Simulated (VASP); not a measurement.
A run of VASP 6.6.1:

File INCAR:

```
SYSTEM = MgAl2C2
PREC     = Accurate       ! precision mode
ENCUT    = 600            ! plane-wave cutoff, eV
EDIFF    = 1E-7           ! SCF threshold, eV
ISMEAR   = -1             ! smearing method
SIGMA    = 0.05           ! smearing width, eV
LREAL    = .False.        ! projectors in reciprocal space
LASPH    = .True.         ! aspherical terms in the spheres
NELM     = 80             ! most SCF steps
ALGO     = Normal         ! electronic algorithm
ISIF     = 3              ! what is computed and relaxed
LWAVE    = .False.        ! write WAVECAR
LCHARG   = .False.        ! write CHGCAR
GGA      = PS             ! functional
IBRION   = 2              ! ionic algorithm
NSW      = 40             ! ionic steps
EDIFFG   = -0.005         ! ionic threshold
PSTRESS  = 200
```

File KPOINTS:

```
regular mesh
0
Gamma
  7 7 4
  0 0 0
```

POSCAR

```
MgAl2C2
1.0
    3.3770000000      0.0000000000      0.0000000000
   -1.6885000000      2.9245677886      0.0000000000
    0.0000000000      0.0000000000      5.8170000000
Al Mg C
2 1 2
Direct
    0.6666666667      0.3333333333      0.6227000000
    0.3333333333      0.6666666667      0.3773000000
    0.0000000000      0.0000000000      0.0000000000
    0.6666666667      0.3333333333      0.2654000000
    0.3333333333      0.6666666667      0.7346000000
```

Potentials or basis: VASP PAW PBE potentials, release 64 (Al, Mg, C).

Command:

```console
$ cat potpaw_PBE.64/Al/POTCAR potpaw_PBE.64/Mg/POTCAR potpaw_PBE.64/C/POTCAR > POTCAR
$ mpirun -np 1 vasp_std > vasp.out
```

Hardware: 1 thread of Intel(R) Xeon(R) Platinum 8375C CPU @ 2.90GHz (Ice Lake), on a shared host.

Question: How long does it take, and how much memory?

Answer: Wall time 2.8 min on 1 thread of Intel(R) Xeon(R) Platinum 8375C CPU @ 2.90GHz (Ice Lake) (shared host), peak memory 0.21 GiB. Counts: scf iterations 80, k points 28, ion steps 11.
